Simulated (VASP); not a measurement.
# Settings for ZnS: self-consistent run

ZnS, P3m1 (no. 156), 4 atoms in the cell. PBE0; PAW potentials Zn, S (PBE set). VASP 6.6.1. The cell is changed on purpose: last atom moved by 0.05 Å along z, cell strained by +1.0% along z.

Wanted: energy within 2 meV/atom.

What the run is for: energy; Accuracy asked: standard.

POSCAR:
```
ZnS
1.0
    3.8110000000      0.0000000000      0.0000000000
   -1.9055000000      3.3004228138      0.0000000000
    0.0000000000      0.0000000000      6.2963400000
Zn S
2 2
Direct
    0.6666666700      0.3333333300      0.5000000000
    0.3333333300      0.6666666700      0.0000000000
    0.6666666700      0.3333333300      0.8850000000
    0.3333333300      0.6666666700      0.3930205300
```

The series start from Plane-wave cutoff (eV): 360; k-point mesh: 4 × 4 × 2; FFT grid for exact exchange (PRECFOCK): Normal; Reduction of the exchange mesh (NKRED): 1; Precision mode (PREC): Accurate; Electronic threshold (eV): 1e-6; Bands in all (NBANDS): 30; Aspherical gradient terms in the spheres (LASPH): yes; Electronic algorithm: ALGO=Normal; Treatment of q = 0 in exact exchange (HFRCUT): HFRCUT=0. Each series keeps the choices made before it, and each single choice may use up half of a tolerance. Times cover all steps of a run.

## Plane-wave cutoff (eV)

| Plane-wave cutoff (eV) | Energy less reference (meV/atom) | Time (s) |
|---|---|---|
| 280 | 7.0 | 59 |
| 320 | 3.0 | 91 |
| 360 | 2.4 | 91 |
| 410 | 1.2 | 120 |
| 500 | 0.1 | 152 |
| 620 (reference) | 0.0 | 161 |

Chosen: 500, the loosest value from which every tighter one stays within half of the tolerance.

## k-point mesh

| k-point mesh | Energy less reference (meV/atom) | Time (s) |
|---|---|---|
| 2 × 2 × 1 | 98.8 | 9.1 |
| 4 × 4 × 2 | -6.0 | 152 |
| 6 × 6 × 4 (reference) | 0.0 | 1768 |
| 8 × 8 × 4 | ran out of time | 3670 |

Chosen: 6 × 6 × 4; the next looser run is off by more than half of the tolerance, so convergence isn't shown beyond this value.

## FFT grid for exact exchange (PRECFOCK)

| FFT grid for exact exchange (PRECFOCK) | Energy less reference (meV/atom) | Time (s) |
|---|---|---|
| Fast | 0.0 | 511 |
| Normal | 0.0 | 1768 |
| Accurate (reference) | 0.0 | 2853 |

Chosen: Fast.

The choices weren't compared together with a run at all the tightest settings, so their joint error isn't shown.

## The input

INCAR.step1:
```
SYSTEM = ZnS
ISMEAR = 0 ; SIGMA = 0.03
LWAVE = .True. ; LCHARG = .False.
ISIF = 2 ; PREC = Accurate
LASPH = .True. ; LREAL = .False.
ALGO = Normal ; EDIFF = 1E-5
NELM = 120 ; GGA_COMPAT = .False.
ENCUT = 500 ; EFERMI = MIDGAP
GGA = PE ; KPAR = 8
NBANDS = 30
```

INCAR.step2, as INCAR.step1 but for:
```
- LWAVE = .True.
- EDIFF = 1E-5
+ LHFCALC = .True.
+ AEXX = 0.25
+ LWAVE = .False.
+ EDIFF = 1E-6
+ PRECFOCK = Fast
+ ISTART = 1
+ HFRCUT = 0
```

KPOINTS:
```
Automatic mesh
0
Gamma
  6 6 4
  0 0 0
```

Commands (each step's output is kept before the next begins):
```
cat potpaw_PBE.64/Zn/POTCAR potpaw_PBE.64/S/POTCAR > POTCAR
cp INCAR.step1 INCAR
mpirun -np 8 vasp_std > vasp.out
cp INCAR.step2 INCAR
mpirun -np 8 vasp_std > vasp.out
```

The chosen input took VASP 6.6.1 511 s on 8 cores (Intel Xeon 6975P-C (Granite Rapids)), a shared host.

## An input that fails: too few bands, with further changes

VASP's message: The number of bands is not sufficient to hold all electrons. I am sorry, but this calculation does not make sense. If you want to calculate only selected states, you need to set either EFERMI or EREF. EREF specifies around which energy states are supposed to be calculated. I found NBANDS = 17, NELECT = ….

Changes against the starting input:
```
- NELM = 120
- KPAR = 4
- NBANDS = 30
+ NELM = 81
+ KPAR = 8
+ NBANDS = 17
```
